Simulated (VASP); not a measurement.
# Zr2InN (P6_3/mmc) in VASP: a series of runs

Aim: see how the results for Zr2InN move with the level of theory and the settings. Levels: PBE, BLYP. Tasks: single point.

Program: VASP 6.6.1. These are calculated values, not measurements. Logs are shortened: lines on timing, memory, paths and dates and some standing lists are left out, and cuts for length are marked.

## Step 1: The structure

The structure is hexagonal, space group P6_3/mmc (No. 194). Conventional cell: a = 3.290 Å, b = 3.290 Å, c = 14.931 Å, α = 90.00°, β = 90.00°, γ = 120.00°. In (site symmetry -6m2) is surrounded by 6 Zr at 3.12 Å and 6 In at 3.29 Å. Around Zr (site symmetry 3m) lie 3 N at 2.27 Å. Around N (site symmetry -3m) lie 6 Zr at 2.27 Å.

The cell comes from a database or a generator and needn't be the stable form of this composition.

## Step 2: Single point, PBE

INCAR reads:

```
SYSTEM = Zr2InN
ALGO     = Normal         ! electronic algorithm
EDIFF    = 1E-7           ! SCF threshold, eV
ENCUT    = 500            ! plane-wave cutoff, eV
GGA      = PE             ! functional
ISIF     = 2              ! what is computed and relaxed
ISMEAR   = 0              ! smearing method
LASPH    = .TRUE.         ! aspherical terms in the spheres
LCHARG   = .FALSE.        ! write CHGCAR
LREAL    = .FALSE.        ! projectors in reciprocal space
LWAVE    = .FALSE.        ! write WAVECAR
NELM     = 60             ! most SCF steps
PREC     = Accurate       ! precision mode
SIGMA    = 0.05           ! smearing width, eV
```

KPOINTS reads:

```
k-points
0
G
  9 9 2
  0 0 0
```

POSCAR reads:

```
Zr2InN
1.0
    3.2902127377      0.0000000000      0.0000000000
   -1.6451063689      2.8494078147      0.0000000000
    0.0000000000      0.0000000000     14.9311815500
In Zr N
2 4 2
Cartesian
   -0.0000000002      1.8996052099     11.1983861625
    1.6451063690      0.9498026048      3.7327953875
    1.6451063690      0.9498026048      8.7173654922
   -0.0000000002      1.8996052099      6.2138160578
   -0.0000000002      1.8996052099      1.2517747172
    1.6451063690      0.9498026048     13.6794068328
    0.0000000000      0.0000000000      7.4655907750
    0.0000000000      0.0000000000      0.0000000000
```

Potentials or basis: VASP PAW PBE potentials, release 64 (In, Zr_sv, N).

Run with:

```
$ cat potpaw_PBE.64/In/POTCAR potpaw_PBE.64/Zr_sv/POTCAR potpaw_PBE.64/N/POTCAR > POTCAR
$ mpirun -np 1 vasp_std > vasp.out
```

OUTCAR:

```text
SYSTEM = Zr2InN
   EDIFF = 1E-7
   ENCUT = 500
   GGA = PE
   ISIF = 2
   ISMEAR = 0
   LASPH = .TRUE.
   LREAL = .FALSE.
   NELM = 60
   PREC = Accurate

 ion  position               nearest neighbor table
   1  0.333  0.667  0.750-   3 3.12   6 3.12   3 3.12   6 3.12   3 3.12   6 3.12
   2  0.667  0.333  0.250-   4 3.12   5 3.12   4 3.12   5 3.12   4 3.12   5 3.12
   3  0.667  0.333  0.584-   7 2.27   7 2.27   7 2.27   1 3.12   1 3.12   1 3.12   4 3.14   4 3.14
                             4 3.14
   4  0.333  0.667  0.416-   7 2.27   7 2.27   7 2.27   2 3.12   2 3.12   2 3.12   3 3.14   3 3.14
                             3 3.14
   5  0.333  0.667  0.084-   8 2.27   8 2.27   8 2.27   2 3.12   2 3.12   2 3.12   6 3.14   6 3.14
                             6 3.14
   6  0.667  0.333  0.916-   8 2.27   8 2.27   8 2.27   1 3.12   1 3.12   1 3.12   5 3.14   5 3.14
                             5 3.14
   7  0.000  0.000  0.500-   3 2.27   4 2.27   3 2.27   4 2.27   3 2.27   4 2.27
   8  0.000  0.000  0.000-   5 2.27   6 2.27   6 2.27   5 2.27   6 2.27   5 2.27

  LATTYP: Found a hexagonal cell.
 ALAT       =     3.2902127377
 C/A-ratio  =     4.5380596151

  Lattice vectors:

 A1 = (   3.2902127377,   0.0000000000,   0.0000000000)
 A2 = (  -1.6451063689,   2.8494078147,   0.0000000000)
 A3 = (   0.0000000000,   0.0000000000,  14.9311815500)

Analysis of symmetry for initial positions (statically):
=====================================================================
 Subroutine PRICEL returns:
 Original cell was already a primitive cell.

 Routine SETGRP: Setting up the symmetry group for a
 hexagonal supercell.

 Subroutine GETGRP returns: Found 24 space group operations
 (whereof 12 operations were pure point group operations)
 out of a pool of 24 trial point group operations.

The static configuration has the point symmetry D_3d.
 The point group associated with its full space group is D_6h.

Analysis of symmetry for dynamics (positions and initial velocities):
=====================================================================
 Subroutine PRICEL returns:
 Original cell was already a primitive cell.

 Routine SETGRP: Setting up the symmetry group for a
 hexagonal supercell.

 Subroutine GETGRP returns: Found 24 space group operations
 (whereof 12 operations were pure point group operations)
 out of a pool of 24 trial point group operations.

The dynamic configuration has the point symmetry D_3d.
 The point group associated with its full space group is D_6h.

 Subroutine INISYM returns: Found 24 space group operations
 (whereof 12 operations are pure point group operations),
 and found     1 'primitive' translations

----------------------------------------------------------------------------------------

                                     Primitive cell

  volume of cell :     139.9822

  direct lattice vectors                    reciprocal lattice vectors
     3.290212738  0.000000000  0.000000000     0.303931715  0.175475057  0.000000000
    -1.645106369  2.849407815  0.000000000     0.000000000  0.350950115  0.000000000
     0.000000000  0.000000000 14.931181550     0.000000000  0.000000000  0.066973936

  length of vectors
     3.290212738  3.290212738 14.931181550     0.350950115  0.350950115  0.066973936

  position of ions in fractional coordinates (direct lattice)
     0.333333333  0.666666667  0.750000000
     0.666666667  0.333333333  0.250000000
     0.666666667  0.333333333  0.583836280
     0.333333333  0.666666667  0.416163720
     0.333333333  0.666666667  0.083836280
     0.666666667  0.333333333  0.916163720
     0.000000000  0.000000000  0.500000000
     0.000000000  0.000000000  0.000000000

  ion indices of the primitive-cell ions
   primitive index   ion index
                 1           1
                 2           2
                 3           3
                 4           4
                 5           5
                 6           6
                 7           7
                 8           8

----------------------------------------------------------------------------------------

 KPOINTS: k-points

Automatic generation of k-mesh.
 Grid dimensions read from file:
 generate k-points for:    9    9    2

 Generating k-lattice:

  Cartesian coordinates                     Fractional coordinates (reciprocal lattice)
     0.033770191  0.019497229  0.000000000     0.111111111  0.000000000  0.000000000
     0.000000000  0.038994457  0.000000000     0.000000000  0.111111111  0.000000000
     0.000000000  0.000000000  0.033486968     0.000000000  0.000000000  0.500000000

  Length of vectors
     0.038994457  0.038994457  0.033486968

  Shift w.r.t. Gamma in fractional coordinates (k-lattice)
     0.000000000  0.000000000  0.000000000

 Subroutine IBZKPT returns following result:
 ===========================================

 Found     24 irreducible k-points:

 Following reciprocal coordinates:
            Coordinates               Weight
  0.000000  0.000000  0.000000      1.000000
  0.111111  0.000000  0.000000      6.000000
  0.222222 -0.000000  0.000000      6.000000
  0.333333  0.000000  0.000000      6.000000
  0.444444 -0.000000  0.000000      6.000000
  0.111111  0.111111  0.000000      6.000000
[... 16 lines left out ...]
  0.333333  0.222222  0.500000     12.000000
  0.333333  0.333333  0.500000      2.000000
   k-points           NKPTS =     24   k-points in BZ     NKDIM =     24   number of bands    NBANDS=     38
   number of dos      NEDOS =    301   number of ions     NIONS =      8
   total plane-waves  NPLWV =  64512
   dimension x,y,z NGX =    24 NGY =   24 NGZ =  112
   dimension x,y,z NGXF=    48 NGYF=   48 NGZF=  224
   ions per type =               2   4   2
   NGX,Y,Z   is equivalent  to a cutoff of  12.13, 12.13, 12.47 a.u.
   NGXF,Y,Z  is equivalent  to a cutoff of  24.25, 24.25, 24.94 a.u.
 SYSTEM =  Zr2InN
   PREC   = accura    normal or accurate (medium, high low for compatibility)
   ISTART =      0    job   : 0-new  1-cont  2-samecut
   ICHARG =      2    charge: 1-file 2-atom 10-const
   ISPIN  =      1    spin polarized calculation?
   LNONCOLLINEAR =      F non collinear calculations
   LSORBIT =      F    spin-orbit coupling
   LASPH  =      T    aspherical Exc in radial PAW
   ENCUT  =  500.0 eV  36.75 Ry    6.06 a.u.   6.00  6.00 27.22*2*pi/ulx,y,z
   NELM   =     60;   NELMIN=  2; NELMDL= -5     # of ELM steps
   EDIFF  = 0.1E-06   stopping-criterion for ELM
   LREAL  =      F    real-space projection
   EDIFFG = 0.1E-05   stopping-criterion for IOM
   NSW    =      0    number of steps for IOM
   IBRION =     -1    ionic relax: 0-MD 1-quasi-New 2-CG
   NFREE  =      0    steps in history (QN), initial steepest desc. (CG)
   ISIF   =      2    stress and relaxation
   ISYM   =      2    0-nonsym 1-usesym 2-fastsym
   POTIM  = 0.5000    time-step for ionic-motion
   TEBEG  =    0.0;   TEEND  =   0.0 temperature during run
   PSTRESS=    0.0 pullay stress
   NELECT =      64.0000    total number of electrons
   NUPDOWN=      -1.0000    fix difference up-down
   EMIN   =  10.00;   EMAX   =-10.00  energy-range for DOS
   EFERMI =   0.00;   METHOD = LEGACY
   ISMEAR =     0;   SIGMA  =   0.05  broadening in eV -4-tet -1-fermi 0-gaus
   EFERMI_NEDOS =   21; number of points for ismear=-14 and -15
   IALGO  =     38    algorithm
   IMIX   =      4    mixing-type and parameters
     AMIX     =   0.40;   BMIX     =  1.00
     AMIX_MAG =   1.60;   BMIX_MAG =  1.00
  volume/ion in A,a.u.               =      17.50       118.08
  Fermi-wavevector in a.u.,A,eV,Ry     =   1.261180  2.383285 21.641102  1.590576
  Thomas-Fermi vector in A             =   2.394653
   LORBIT       =      0    0 simple, 1 ext, 2 COOP (PROOUT), +10 PAW based schemes
   GGA     = PE    functional components
   LHFCALC =     F    Hartree Fock is set to
   AEXX    =    0.0000 exact exchange contribution
   IVDW    =     0    specifies the selected vdW correction
   LEPSILON=     F    determine dielectric tensor
   LRPA    =     F    only Hartree local field effects (RPA)
 non-spin polarized calculation
 Gauss-broadening in eV      SIGMA  =   0.05
  energy-cutoff  :      500.00
  volume of cell :      139.98
 maximum number of plane-waves:      3618
 NGX is ok and might be reduce to    24
   NGX = 11   NGY = 11   NGZ = 55

 number of electron      63.9999995 magnetization

 Free energy of the ion-electron system (eV)
  ---------------------------------------------------
  ext. energy  EPLUGINS =         0.00000000
  ---------------------------------------------------
  free energy    TOTEN  =       -64.64060579 eV

  energy without entropy =      -64.63899477  energy(sigma->0) =      -64.63980028

 E-fermi :   8.9971     XC(G=0): -11.3510

 val. band max:        8.9897724341   @ k =   0.0000   0.0000   0.0000
 cond. band min:       9.1243275524   @ k =   0.3333   0.2222   0.5000
 fundamental gap:      0.1345551183
 Fermi energy:         8.9971388758

 k-point     1 :       0.0000    0.0000    0.0000
  band No.  band energies     occupation
      1     -40.1032      2.00000
      2     -40.1031      2.00000
      3     -40.0025      2.00000
      4     -40.0024      2.00000
      5     -18.6394      2.00000
      6     -18.6353      2.00000
[... 30 lines left out ...]
     37      10.9742      0.00000
     38      10.9908      0.00000

 k-point     2 :       0.1111    0.0000    0.0000
  band No.  band energies     occupation
      1     -40.0918      2.00000
      2     -40.0917      2.00000
      3     -39.9966      2.00000
      4     -39.9965      2.00000
      5     -18.6171      2.00000
      6     -18.6128      2.00000
[... 30 lines left out ...]
     37      10.7762      0.00000
     38      10.9960      0.00000

 k-point     3 :       0.2222   -0.0000    0.0000
  band No.  band energies     occupation
      1     -40.0622      2.00000
      2     -40.0621      2.00000
      3     -39.9823      2.00000
      4     -39.9822      2.00000
      5     -18.5715      2.00000
      6     -18.5669      2.00000
[... 30 lines left out ...]
     37      10.9120      0.00000
     38      11.1031      0.00000

 k-point     4 :       0.3333    0.0000    0.0000
  band No.  band energies     occupation
      1     -40.0260      2.00000
      2     -40.0257      2.00000
      3     -39.9683      2.00000
      4     -39.9681      2.00000
      5     -18.5786      2.00000
      6     -18.5763      2.00000
[... 30 lines left out ...]
     37      10.9981      0.00000
     38      11.2108      0.00000
[... 703 lines left out ...]
      4     -39.9635      2.00000
      5     -18.5605      2.00000
      6     -18.5605      2.00000
[... 30 lines left out ...]
     37      11.1175      0.00000
     38      11.1175      0.00000

 k-point    23 :       0.3333    0.2222    0.5000
  band No.  band energies     occupation
      1     -39.9845      2.00000
      2     -39.9845      2.00000
      3     -39.9621      2.00000
      4     -39.9621      2.00000
      5     -18.5682      2.00000
      6     -18.5682      2.00000
[... 30 lines left out ...]
     37      11.4242      0.00000
     38      11.4265      0.00000

 k-point    24 :       0.3333    0.3333    0.5000
  band No.  band energies     occupation
      1     -39.9691      2.00000
      2     -39.9691      2.00000
      3     -39.9687      2.00000
      4     -39.9687      2.00000
      5     -18.4951      2.00000
      6     -18.4951      2.00000
[... 30 lines left out ...]
     37      10.7278      0.00000
     38      10.7278      0.00000

------------------------ aborting loop because EDIFF is reached ----------------------------------------

  FORCE on cell =-STRESS in cart. coord.  units (eV):
  Direction    XX          YY          ZZ          XY          YZ          ZX
  --------------------------------------------------------------------------------------
  -------------------------------------------------------------------------------------
  Total        0.9676452      0.9676452      1.3200210     -0.0000000      0.0000000      0.0000000
  in kB       11.0752610     11.0752610     15.1084058     -0.0000000      0.0000000      0.0000000
  external PRESSURE =      12.4196426 kB  Pullay stress =       0.0000000 kB

 VOLUME and BASIS-vectors are now :
 -----------------------------------------------------------------------------
  energy-cutoff  :      500.00
  volume of cell :      139.98
      direct lattice vectors                 reciprocal lattice vectors
     3.290212738  0.000000000  0.000000000     0.303931715  0.175475057  0.000000000
    -1.645106369  2.849407815  0.000000000     0.000000000  0.350950115  0.000000000
     0.000000000  0.000000000 14.931181550     0.000000000  0.000000000  0.066973936

 POSITION                                       TOTAL-FORCE (eV/Angst)
 -----------------------------------------------------------------------------------
     -0.00000      1.89961     11.19839         0.000000     -0.000000      0.000000
      1.64511      0.94980      3.73280         0.000000     -0.000000      0.000000
      1.64511      0.94980      8.71737        -0.000000      0.000000     -0.073202
     -0.00000      1.89961      6.21382         0.000000     -0.000000      0.073202
     -0.00000      1.89961      1.25177         0.000000     -0.000000     -0.073202
      1.64511      0.94980     13.67941        -0.000000      0.000000      0.073202
      0.00000      0.00000      7.46559         0.000000     -0.000000      0.000000
      0.00000      0.00000      0.00000        -0.000000     -0.000000      0.000000
 -----------------------------------------------------------------------------------
    total drift:                               -0.000000      0.000000     -0.000000

  FREE ENERGIE OF THE ION-ELECTRON SYSTEM (eV)
  ---------------------------------------------------
  free  energy   TOTEN  =       -64.6406057940 eV

  energy  without entropy=      -64.6389947732  energy(sigma->0) =      -64.63980028
```

It took 2.2 min on 1 thread of Intel Xeon Platinum 8488C (Sapphire Rapids), shared host; peak memory 0.3 GiB.

Results:

| Item | Value |
| --- | --- |
| Free energy | -64.6406 eV |
| Pressure | 1.2 GPa |
| Largest force | 0.073 eV/Å |
| Band gap on the k mesh | none (metal or under the smearing width) |

Forces on the atoms (eV/Å):
```
In   0.000  0.000  0.000
In   0.000  0.000  0.000
Zr   0.000  0.000 -0.073
Zr   0.000  0.000  0.073
Zr   0.000  0.000 -0.073
Zr   0.000  0.000  0.073
N    0.000  0.000  0.000
N    0.000  0.000  0.000
```

[end of part 1 of 2]
